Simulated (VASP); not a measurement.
# Absorption of TePb from time-dependent hybrids, part 4 of 4

Aim: the absorption of TePb from time-dependent DFT with and without exact exchange. The cell is of the rock-salt type, one of the forms listed for this formula. The start is a cell from a database of measured crystal structures.

VASP 6.6.1, plane waves and PAW; the level of theory is named at each step.

So far, lowest excitation (eV): step 4 (casida equation on LDA, time-dependent LDA, Casida form) 0.637; step 5 (random-phase approximation on LDA, RPA spectrum on LDA) 0.639; step 9 (casida equation on HSE06, time-dependent HSE06, Casida form) 1.07.

## Step 10: Random-phase approximation on HSE06

This step: RPA spectrum on HSE06; plane waves and PAW (Pb_d, Te) (VASP 6.6.1).

With the exchange-correlation kernel off, only the local fields remain: the random-phase approximation.

Contents of INCAR:

```
SYSTEM = TePb
PREC = Accurate
ENCUT = 300
ISMEAR = 0
SIGMA = 0.01
LREAL = .FALSE.
LHFCALC = .TRUE.
AEXX = 0.25
GGA = PE
HFSCREEN = 0.2
LASPH = .TRUE.
NBANDS = 32
PRECFOCK = Fast
ALGO = TDHF
NBANDSO = 4
NBANDSV = 6
OMEGAMAX = 25
NEDOS = 1000
CSHIFT = 0.1
LWAVE = .FALSE.
LCHARG = .FALSE.
ANTIRES = 0
LFXC = .FALSE.
LADDER = .FALSE.
```

Contents of POSCAR:

```
TePb
1.0
    0.0000000000      3.2310000000      3.2310000000
    3.2310000000      0.0000000000      3.2310000000
    3.2310000000      3.2310000000      0.0000000000
Pb Te
1 1
Direct
    0.0000000000      0.0000000000      0.0000000000
    0.5000000000      0.5000000000      0.5000000000
```

Contents of KPOINTS:

```
Automatic mesh
0
Gamma
6 6 6
0 0 0
```

Potentials, in the order of the species: Pb_d and Te (PBE family, release 64).

On the command line:

```sh
mpirun -np 8 vasp_std
```

Output:

```text
[banner, memory and clock lines left out]
 LDA part: xc-table for (Slater+PW92), standard interpolation
 found WAVECAR, reading the header
 POSCAR, INCAR and KPOINTS ok, starting setup
 FFT: planning ... GRIDC
 FFT: planning ... GRID_SOFT
 FFT: planning ... GRID
 reading WAVECAR
 the WAVECAR file was read successfully
 initial charge from wavefunction
 available memory per node:     64.37 GB, setting MAXMEM to     65915

 Doing            0  frequencies on each core in blocks of            0
 parallelization over k-points
 Using distributed matrix
 Using distributed eigensolver
 allocating two-electron 4 orbital integral table    4    6    4    6
 BSE setting up matrix
 available memory per node:     64.23 GB, setting MAXMEM to     65769
 Calculate matrix elements of the BSE Hamiltonian:
 Workload is divided into blocks of two-electron 4 orbital integrals computed in
  parallel.
 Each block/integral has dimensions  of (   4,   6,   4,   6) orbitals
 Total number of blocks/integrals:                23436
 Number of spins:                                     1
 Number of kpoints:                                 216
 Spin channel:                                        1
  Number of blocks of unoccupied bands:               1
  Number of blocks of occupied bands:                 1
 Number of rows/columns of blocks:                  216

                                                        Time (sec)
               Integrals                 Ranks       Real         CPU
  [         1 -       1728/     23436]     8         1.14        0.00
  [      1729 -       3456/     23436]     8         2.43        0.00
  [      3457 -       5184/     23436]     8         3.74        0.00
  [      5185 -       6912/     23436]     8         4.91        0.00
  [      6913 -       8640/     23436]     8         6.30        0.00
  [      8641 -      10368/     23436]     8         7.47        0.00
  [     10369 -      12096/     23436]     8         8.74        0.00
  [     12097 -      13824/     23436]     8        10.00        0.00
  [     13825 -      15552/     23436]     8        11.14        0.00
  [     15553 -      17280/     23436]     8        12.18        0.00
  [     17281 -      19008/     23436]     8        13.25        0.00
  [     19009 -      20736/     23436]     8        14.51        0.00
  [     20737 -      22464/     23436]     8        15.87        0.00
  [     22465 -      23328/     23436]     8        16.54        0.00
  [     23329 -      23436/     23436]     8        16.68        0.00

[... 7 parts as in an earlier step ...]
```

Elapsed: 49 s, on 8 MPI ranks of Intel Xeon Platinum 8488C (Sapphire Rapids), shared host; peak memory 3.7 GiB; 6.1 min of CPU time.

From OUTCAR (step 10):

```text
   NELECT =      20.0000    total number of electrons

 E-fermi :   5.8985

[... 8 parts as in an earlier step ...]

[... 2 further parts left out ...]
```

This step gave:

```
lowest excitation : 1.093 eV
```

The imaginary dielectric function, xx has structure finer than the step of the table below, so its rows give means over 1 eV, whole bins alone (the curve runs from 0 to 25 eV). Peaks (eV: height): 1.6: 20.4, 2.5: 69.5.

From 4 filled and 6 empty bands alone, without any pair above OMEGAMAX = 25 eV, so strength is missing wherever others contribute; lines are broadened by CSHIFT, which also makes the tail under the first line. Imaginary dielectric function, xx against photon energy; means over each step:

```
photon energy (eV)  imaginary dielectric function, xx
                 1                               2.27
                 2                               22.2
                 3                               32.6
                 4                               8.85
                 5                               4.04
                 6                               2.58
                 7                               2.94
                 8                               3.76
                 9                               2.54
                10                               1.79
                11                               1.78
                12                               1.23
                13                               1.01
                14                              0.709
                15                              0.866
                16                              0.282
                17                             0.0604
                18                             0.0376
                19                             0.0191
                20                             0.0115
                21                            0.00816
                22                            0.00661
```

The lowest excitation lies at 1.093 eV, +4 meV against the direct gap of these orbitals. Peak heights aren't converged with the mesh, least of all at the onset.

## Step 11: Summary

This step: time-dependent LDA, HSE06; plane waves and PAW (VASP 6.6.1).

This step runs nothing: it gathers the runs above.

Cost is wall time times ranks on a shared host, for this step alone, without the steps before it. Excitations by level:

```
                   level  first excitation (eV)  cost (core minutes)
  Casida equation on LDA                 0.6369                 7.07
    random phases on LDA                 0.6393                  6.8
Casida equation on HSE06                  1.073                 9.07
  random phases on HSE06                  1.093                 6.53
```

## Step 12: What came out

```yaml
casida_equation_on_lda: lowest vertical excitation 0.637 eV; direct gap 0.635 eV
rpa_on_lda: lowest vertical excitation 0.639 eV; direct gap 0.635 eV
casida_equation_on_hse06: lowest vertical excitation 1.073 eV; direct gap 1.089 eV
rpa_on_hse06: lowest vertical excitation 1.093 eV; direct gap 1.089 eV
```

In words: Time-dependent HSE06 puts the lowest vertical singlet excitation at 1.073 eV, 0.02 eV below the direct gap of 1.089 eV; the states within 10 meV of it carry 9 % of the strength of the strongest such group among the lowest 40 states. The exchange-correlation kernel and the attraction move the centre of weight of eps2 xx over the computed range by -0.62 eV against the run in the random-phase approximation on HSE06. The LDA kernel binds nothing: its lowest excitation, 0.637 eV, sits at the direct gap of 0.635 eV. For the hybrids, on a mesh this coarse most of the distance from the gap can come from the q = 0 term of the exact exchange, which falls with the number of k points, so it doesn't show which functional binds an exciton. These are vertical excitations; an indirect gap can lie lower. The spectra were run on one mesh, so the distance from the gap isn't shown to be converged; coarse meshes tend to overstate it. Direct gaps by functional: 0.635 eV at LDA and 1.089 eV at HSE06. Exact exchange widens them. The orbitals give an independent-particle dielectric component as large as 35 on this mesh, so the screening is unlikely to be converged. Only the bands set by NBANDSO and NBANDSV form pairs, and any pair above OMEGAMAX = 25 eV is dropped, so the spectrum is that of this window; the window can cut degenerate bands. Spin-orbit coupling is left out; with Pb and Te in the cell it can split or shift band edges, by an amount that depends on which atoms form them and isn't tested here, and in small-gap compounds of such heavy atoms it can invert the bands. Not tabulated here, as repeats of values shown or as unfit to read for their mesh, reference level or band range: eps2 curves (empty bands); eps1 curves and static values (Casida equation, empty bands, random phases); line lists of runs without attraction (Casida equation, random phases); gaps (empty bands).

[Lines on the potential files, build, host, timing and source positions are cut from VASP's logs without a mark.]

[Logs are printed without paths, hosts, clocks, repeated set-up lines and the standing remarks that a program may print on its own settings, such as how far it seeks lower states.]

[Hosts, paths, dates, database ids (printed as entryN), source tags and the programs' standing remarks are cut or masked in the printed files.]

[Pressures printed for these runs are not shown converged in the cutoff: they can be off by several GPa and have the wrong sign.]

[In band tables of VASP the shares of atoms and orbitals are scaled to a sum of 1 inside the atoms' spheres.]
